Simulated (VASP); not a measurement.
# TaRu (Cmmm) in VASP: notebook

Runs on TaRu. Level: PBEsol. Tasks: single point.

Everything below comes from runs of VASP 6.6.1. Logs are shortened: lines on timing, memory, paths and dates and some standing lists are left out, and cuts for length are marked.

### 1 The cell of the first run

Symmetry: Cmmm, No. 65, orthorhombic system. Conventional cell: a = 3.341 Å, b = 4.683 Å, c = 4.162 Å, α = 90.00°, β = 90.00°, γ = 90.00°. Ta (site symmetry mmm) has 8 Ru at 2.67 to 3.13 Å and 6 Ta at 2.88 to 3.34 Å within 3.5 Å. Within 3.5 Å of Ru (site symmetry mmm) lie 8 Ta at 2.67 to 3.13 Å and 6 Ru at 2.88 to 3.34 Å.

### 2 Single point, PBEsol (strain +0.0100 x Voigt [1, 0, 0, 0, 0, 0])

Input file INCAR:

```
SYSTEM = TaRu
PREC = Accurate
ENCUT = 520
EDIFF = 1E-6
ISMEAR = 0
SIGMA = 0.15
LREAL = .False.
LASPH = .True.
NELM = 80
ALGO = Fast
ISIF = 2
LWAVE = .False.
LCHARG = .False.
GGA = PS
NBANDS = 20
```

Input file KPOINTS:

```
regular mesh
0
Gamma
  18 18 12
  0 0 0
```

Input file POSCAR:

```
TaRu
1.0
    1.6706632200     -2.3416130000      0.0000000000
    1.6706632200      2.3416130000      0.0000000000
    0.0000000000      0.0000000000      4.1624230000
Ta Ru
1 1
Direct
    0.5000000000      0.5000000000      0.5000000000
    0.0000000000      0.0000000000      0.0000000000
```

Potentials or basis: VASP PAW PBE potentials, release 64 (Ta_pv, Ru_pv).

Launch:

```sh
$ cat potpaw_PBE.64/Ta_pv/POTCAR potpaw_PBE.64/Ru_pv/POTCAR > POTCAR
$ mpirun -np 1 vasp_std > vasp.out
```

OUTCAR:

```text
SYSTEM = TaRu
   PREC = Accurate
   ENCUT = 520
   EDIFF = 1E-6
   ISMEAR = 0
   LREAL = .False.
   LASPH = .True.
   NELM = 80
   ISIF = 2
   GGA = PS

 ion  position               nearest neighbor table
   1  0.500  0.500  0.500-   2 2.67   2 2.67   2 2.67   2 2.67   2 3.13   2 3.13   2 3.13   2 3.13

   2  0.000  0.000  0.000-   1 2.67   1 2.67   1 2.67   1 2.67   1 3.13   1 3.13   1 3.13   1 3.13

  LATTYP: Found a base centered orthorhombic cell.
 ALAT       =     3.3413264400
 B/A-ratio  =     1.4016068421
 C/A-ratio  =     1.2457397009

  Lattice vectors:

 A1 = (   1.6706632200,  -2.3416130000,   0.0000000000)
 A2 = (   1.6706632200,   2.3416130000,   0.0000000000)
 A3 = (   0.0000000000,   0.0000000000,   4.1624230000)

Analysis of symmetry for initial positions (statically):
=====================================================================
 Subroutine PRICEL returns:
 Original cell was already a primitive cell.

 Routine SETGRP: Setting up the symmetry group for a
 base centered orthorhombic supercell.

 Subroutine GETGRP returns: Found  8 space group operations
 (whereof  8 operations were pure point group operations)
 out of a pool of  8 trial point group operations.

The static configuration has the point symmetry D_2h.

Analysis of symmetry for dynamics (positions and initial velocities):
=====================================================================
 Subroutine PRICEL returns:
 Original cell was already a primitive cell.

 Routine SETGRP: Setting up the symmetry group for a
 base centered orthorhombic supercell.

 Subroutine GETGRP returns: Found  8 space group operations
 (whereof  8 operations were pure point group operations)
 out of a pool of  8 trial point group operations.

The dynamic configuration has the point symmetry D_2h.

 Subroutine INISYM returns: Found  8 space group operations
 (whereof  8 operations are pure point group operations),
 and found     1 'primitive' translations

----------------------------------------------------------------------------------------

                                     Primitive cell

  volume of cell :      32.5672

  direct lattice vectors                    reciprocal lattice vectors
     1.670663220 -2.341613000  0.000000000     0.299282341 -0.213528025  0.000000000
     1.670663220  2.341613000  0.000000000     0.299282341  0.213528025  0.000000000
[... 83 lines left out ...]
   ENCUT  =  520.0 eV  38.22 Ry    6.18 a.u.   5.35  5.35  7.74*2*pi/ulx,y,z
   NELM   =     80;   NELMIN=  2; NELMDL= -5     # of ELM steps
   EDIFF  = 0.1E-05   stopping-criterion for ELM
   LREAL  =      F    real-space projection
   EDIFFG = 0.1E-04   stopping-criterion for IOM
   NSW    =      0    number of steps for IOM
   IBRION =     -1    ionic relax: 0-MD 1-quasi-New 2-CG
   NFREE  =      0    steps in history (QN), initial steepest desc. (CG)
   ISIF   =      2    stress and relaxation
   ISYM   =      2    0-nonsym 1-usesym 2-fastsym
   POTIM  = 0.5000    time-step for ionic-motion
   TEBEG  =    0.0;   TEEND  =   0.0 temperature during run
   PSTRESS=    0.0 pullay stress
   NELECT =      25.0000    total number of electrons
   NUPDOWN=      -1.0000    fix difference up-down
   EMIN   =  10.00;   EMAX   =-10.00  energy-range for DOS
   EFERMI =   0.00;   METHOD = LEGACY
   ISMEAR =     0;   SIGMA  =   0.15  broadening in eV -4-tet -1-fermi 0-gaus
   EFERMI_NEDOS =   21; number of points for ismear=-14 and -15
   IALGO  =     68    algorithm
   IMIX   =      4    mixing-type and parameters
     AMIX     =   0.40;   BMIX     =  1.00
     AMIX_MAG =   1.60;   BMIX_MAG =  1.00
  volume/ion in A,a.u.               =      16.28       109.89
  Fermi-wavevector in a.u.,A,eV,Ry     =   1.498976  2.832654 30.571336  2.246930
  Thomas-Fermi vector in A             =   2.610666
   LORBIT       =      0    0 simple, 1 ext, 2 COOP (PROOUT), +10 PAW based schemes
   GGA     = PS    functional components
   LHFCALC =     F    Hartree Fock is set to
   AEXX    =    0.0000 exact exchange contribution
   IVDW    =     0    specifies the selected vdW correction
   LEPSILON=     F    determine dielectric tensor
   LRPA    =     F    only Hartree local field effects (RPA)
 non-spin polarized calculation
 RMM-DIIS sequential band-by-band and
 Gauss-broadening in eV      SIGMA  =   0.15
  energy-cutoff  :      520.00
  volume of cell :       32.57
 maximum number of plane-waves:       902
 NGX is ok and might be reduce to    24
   NGX = 11   NGY = 11   NGZ = 15

 number of electron      24.9999998 magnetization

 Free energy of the ion-electron system (eV)
  ---------------------------------------------------
  ext. energy  EPLUGINS =         0.00000000
  ---------------------------------------------------
  free energy    TOTEN  =       -22.90424232 eV

  energy without entropy =      -22.87794255  energy(sigma->0) =      -22.89109243

 E-fermi :   8.4186     XC(G=0): -13.2197

 val. band max:        8.4184388800   @ k =  -0.1667   0.0556   0.0833
 cond. band min:       8.4218257910   @ k =   0.3889  -0.0000   0.5000
 fundamental gap:      0.0033869110
 Fermi energy:         8.4186295590

 k-point     1 :       0.0000    0.0000    0.0000
  band No.  band energies     occupation
      1     -34.2967      2.00000
      2     -34.0714      2.00000
      3     -33.9181      2.00000
      4     -26.0569      2.00000
      5     -25.6482      2.00000
      6     -25.5052      2.00000
[... 541 lines left out ...]
     19      18.8775      0.00000
     20      20.9662      0.00000

 [... further k-points ...]

------------------------ aborting loop because EDIFF is reached ----------------------------------------

  FORCE on cell =-STRESS in cart. coord.  units (eV):
  Direction    XX          YY          ZZ          XY          YZ          ZX
  --------------------------------------------------------------------------------------
  -------------------------------------------------------------------------------------
  Total       -1.9952345     -2.2242008     -2.3243703      0.0000000      0.0000000      0.0000000
  in kB      -98.1576799   -109.4219214   -114.3498665      0.0000000      0.0000000      0.0000000
  external PRESSURE =    -107.3098226 kB  Pullay stress =       0.0000000 kB

 VOLUME and BASIS-vectors are now :
 -----------------------------------------------------------------------------
  energy-cutoff  :      520.00
  volume of cell :       32.57
      direct lattice vectors                 reciprocal lattice vectors
     1.670663220 -2.341613000  0.000000000     0.299282341 -0.213528025  0.000000000
     1.670663220  2.341613000  0.000000000     0.299282341  0.213528025  0.000000000
     0.000000000  0.000000000  4.162423000     0.000000000  0.000000000  0.240244684

 POSITION                                       TOTAL-FORCE (eV/Angst)
 -----------------------------------------------------------------------------------
      1.67066      0.00000      2.08121         0.000000     -0.000000      0.000000
      0.00000      0.00000      0.00000         0.000000      0.000000      0.000000
 -----------------------------------------------------------------------------------
    total drift:                                0.000000     -0.000000      0.000000

  FREE ENERGIE OF THE ION-ELECTRON SYSTEM (eV)
  ---------------------------------------------------
  free  energy   TOTEN  =       -22.9042423199 eV

  energy  without entropy=      -22.8779425453  energy(sigma->0) =      -22.89109243
```

Wall time 8 min (1 thread of Intel Xeon 8259CL, shared host); peak memory 0.5 GiB.

Results:

| Quantity | Value |
| --- | --- |
| Free energy | -22.9042 eV |
| Pressure | -10.7 GPa |
| Band gap on the k mesh | zero (an odd number of electrons rules out a gap without spin polarisation) |

Caveat: the cell differs from its parent crystal (strain +0.0100 x Voigt [1, 0, 0, 0, 0, 0]); the cell stands under tension; the PAW data sets were made with another functional, which shifts forces and pressure a little; spin-orbit coupling is left out, which moves the levels of the heavy elements.

### 3 Single point, PBEsol (strain +0.0200 x Voigt [1, 0, 0, 0, 0, 0])

Input file INCAR:

```
PREC = Accurate
ENCUT = 520
EDIFF = 1E-6
ISMEAR = 0
SIGMA = 0.15
LREAL = False
LASPH = True
NELM = 100
ALGO = Fast
ISIF = 2
LWAVE = False
LCHARG = False
GGA = PS
NBANDS = 20
```

Input file KPOINTS:

```
regular mesh
0
Gamma
  18 18 12
```

Input file POSCAR:

```
TaRu
1.0
    1.6872044400     -2.3416130000      0.0000000000
    1.6872044400      2.3416130000      0.0000000000
    0.0000000000      0.0000000000      4.1624230000
Ta Ru
1 1
Direct
    0.5000000000      0.5000000000      0.5000000000
    0.0000000000      0.0000000000      0.0000000000
```

Potentials or basis: VASP PAW PBE potentials, release 64 (Ta_pv, Ru_pv).

Launch:

```sh
$ cat potpaw_PBE.64/Ta_pv/POTCAR potpaw_PBE.64/Ru_pv/POTCAR > POTCAR
$ mpirun -np 1 vasp_std > vasp.out
```

It took 9 min on 1 thread of Intel Xeon 8259CL, shared host; peak memory 0.5 GiB.

Results (log left out):

```yaml
Free_energy: -22.8822 eV
Pressure: -12.8 GPa
Band_gap_on_the_k_mesh: zero (an odd number of electrons rules out a gap without spin polarisation)
```

Stress tensor (GPa, compression positive):
```
-12.11   0.00   0.00
  0.00 -12.33   0.00
  0.00   0.00 -14.07
```

Levels at points of the mesh, in eV from the Fermi level:
```tsv
k point	band 10	band 11	band 12	band 13	band 14	band 15	band 16	band 17
(0.00, 0.00, 0.00)	-2.59	-1.41	-0.33	-0.32	1.12	2.53	3.63	3.64
(0.50, 0.00, 0.00)	-2.60	-1.78	-1.46	-0.68	-0.05	2.85	3.33	3.59
(0.50, 0.50, 0.00)	-4.05	0.60	1.13	1.92	3.08	4.00	5.15	6.42
(0.00, 0.00, 0.50)	-1.77	-1.40	-0.97	-0.55	-0.48	0.18	2.28	2.71
(0.50, 0.00, 0.50)	-2.86	-0.37	0.59	0.87	1.11	2.26	3.46	3.99
(0.50, 0.50, 0.50)	-2.79	-2.04	-1.02	0.03	1.18	1.80	6.31	6.81
```

Caveat: the cell differs from its parent crystal (strain +0.0200 x Voigt [1, 0, 0, 0, 0, 0]); the cell stands under tension; the PAW data sets were made with another functional, which shifts forces and pressure a little; spin-orbit coupling is left out, which moves the levels of the heavy elements.

### 4 Single point, PBEsol (strain +0.0300 x Voigt [1, 0, 0, 0, 0, 0])

Input file INCAR:

```
ALGO = Fast ; EDIFF = 1E-6
ENCUT = 520 ; GGA = PS
ISIF = 2 ; ISMEAR = 0
LASPH = T ; LCHARG = T
LELF = T ; LREAL = F
LVHAR = T ; LWAVE = F
NBANDS = 20 ; NELM = 60
PREC = Accurate ; SIGMA = 0.15
```

Input file KPOINTS:

```
k-points
0
Gamma
  18 18 12
```

Input file POSCAR:

```
TaRu
1.0
    1.7037456600     -2.3416130000      0.0000000000
    1.7037456600      2.3416130000      0.0000000000
    0.0000000000      0.0000000000      4.1624230000
Ta Ru
1 1
Direct
    0.5000000000      0.5000000000      0.5000000000
    0.0000000000      0.0000000000      0.0000000000
```

Launch:

```sh
$ cat potpaw_PBE.64/Ta_pv/POTCAR potpaw_PBE.64/Ru_pv/POTCAR > POTCAR
$ mpirun -np 1 vasp_std > vasp.out
```

Run time: 8.7 min. Hardware: 1 thread of Intel Xeon 8259CL, shared host; peak memory 0.51 GiB.

Results (log left out):

```
Free energy            : -22.8557 eV
Pressure               : -14.8 GPa
Band gap on the k mesh : zero (an odd number of electrons rules out a gap without spin polarisation)
```

Stress tensor (GPa, compression positive):
```
-14.22   0.00   0.00
  0.00 -13.68   0.00
  0.00   0.00 -16.57
```

Levels at points of the mesh, in eV from the Fermi level:
```tsv
k point	band 10	band 11	band 12	band 13	band 14	band 15	band 16	band 17
(0.00, 0.00, 0.00)	-2.54	-1.31	-0.34	-0.32	1.18	2.56	3.62	3.68
(0.50, 0.00, 0.00)	-2.58	-1.73	-1.42	-0.64	-0.09	2.86	3.27	3.45
(0.50, 0.50, 0.00)	-4.02	0.64	1.14	1.93	3.09	4.00	5.09	6.36
(0.00, 0.00, 0.50)	-1.72	-1.43	-0.95	-0.48	-0.46	0.24	2.25	2.79
(0.50, 0.00, 0.50)	-2.77	-0.41	0.59	0.86	1.07	2.23	3.38	3.99
(0.50, 0.50, 0.50)	-2.72	-2.03	-0.97	-0.02	1.19	1.83	6.25	6.81
```

Caveat: the cell differs from its parent crystal (strain +0.0300 x Voigt [1, 0, 0, 0, 0, 0]); the cell stands under tension; the PAW data sets were made with another functional, which shifts forces and pressure a little; spin-orbit coupling is left out, which moves the levels of the heavy elements.

### 5 Single point, PBEsol (strain +0.0350 x Voigt [1, 0, 0, 0, 0, 0])

Input file INCAR:

```
  PREC = Accurate
  ENCUT = 520
  EDIFF = 1E-6
  ISMEAR = 0
  SIGMA = 0.15
  LREAL = F
  LASPH = T
  NELM = 80
  ALGO = Fast
  ISIF = 2
  LWAVE = F
  LCHARG = F
  GGA = PS
  NBANDS = 20
```

Input file KPOINTS:

```
Automatic mesh
0
Gamma
  18 18 12
```

Input file POSCAR:

```
TaRu
1.0
    1.7120162700     -2.3416130000      0.0000000000
    1.7120162700      2.3416130000      0.0000000000
    0.0000000000      0.0000000000      4.1624230000
Ta Ru
1 1
Direct
    0.5000000000      0.5000000000      0.5000000000
    0.0000000000      0.0000000000      0.0000000000
```

Launch:

```sh
$ cat potpaw_PBE.64/Ta_pv/POTCAR potpaw_PBE.64/Ru_pv/POTCAR > POTCAR
$ mpirun -np 1 vasp_std > vasp.out
```

Wall time 7.1 min (1 thread of Intel Xeon 8259CL, shared host); peak memory 0.51 GiB.

It converged, with:

| Quantity | Value |
| --- | --- |
| Free energy | -22.8409 eV |
| Pressure | -15.8 GPa |
| Band gap on the k mesh | zero (an odd number of electrons rules out a gap without spin polarisation) |

Stress tensor (GPa, compression positive):
```
-15.22   0.00   0.00
  0.00 -14.34   0.00
  0.00   0.00 -17.78
```

Levels at points of the mesh, in eV from the Fermi level:
```tsv
k point	band 10	band 11	band 12	band 13	band 14	band 15	band 16	band 17
(0.00, 0.00, 0.00)	-2.52	-1.27	-0.34	-0.32	1.21	2.58	3.60	3.70
(0.50, 0.00, 0.00)	-2.57	-1.70	-1.40	-0.62	-0.10	2.86	3.25	3.38
(0.50, 0.50, 0.00)	-4.00	0.66	1.15	1.94	3.10	3.99	5.07	6.33
(0.00, 0.00, 0.50)	-1.69	-1.44	-0.94	-0.46	-0.44	0.27	2.23	2.82
(0.50, 0.00, 0.50)	-2.72	-0.42	0.59	0.86	1.05	2.21	3.34	3.98
(0.50, 0.50, 0.50)	-2.68	-2.02	-0.95	-0.04	1.19	1.85	6.23	6.81
```

Caveat: the cell differs from its parent crystal (strain +0.0350 x Voigt [1, 0, 0, 0, 0, 0]); the cell stands under tension; the PAW data sets were made with another functional, which shifts forces and pressure a little; spin-orbit coupling is left out, which moves the levels of the heavy elements.

### 6 The runs side by side

| cell | gap on the mesh (eV) | pressure (GPa) |
| --- | --- | --- |
| a = 2.877, b = 2.877, c = 4.162 Å, angles 90.0, 90.0, 109.0°, 2 atoms | none | -10.7 |
| a = 2.886, b = 2.886, c = 4.162 Å, angles 90.0, 90.0, 108.5°, 2 atoms | none | -12.8 |
| a = 2.896, b = 2.896, c = 4.162 Å, angles 90.0, 90.0, 107.9°, 2 atoms | none | -14.8 |
| a = 2.901, b = 2.901, c = 4.162 Å, angles 90.0, 90.0, 107.7°, 2 atoms | none | -15.8 |

Alike in all rows: task single point; level PBEsol; potentials or basis VASP PAW PBE potentials, release 64 (Ta_pv, Ru_pv); no spin polarisation; k mesh 18 × 18 × 12; cutoff (eV) 520; smearing gaussian 0.15 eV.

Caveats: the cell stands under tension; the PAW data sets were made with another functional, which shifts forces and pressure a little; spin-orbit coupling is left out, which moves the levels of the heavy elements.

Absolute energies hang on the potentials; compare differences alone.
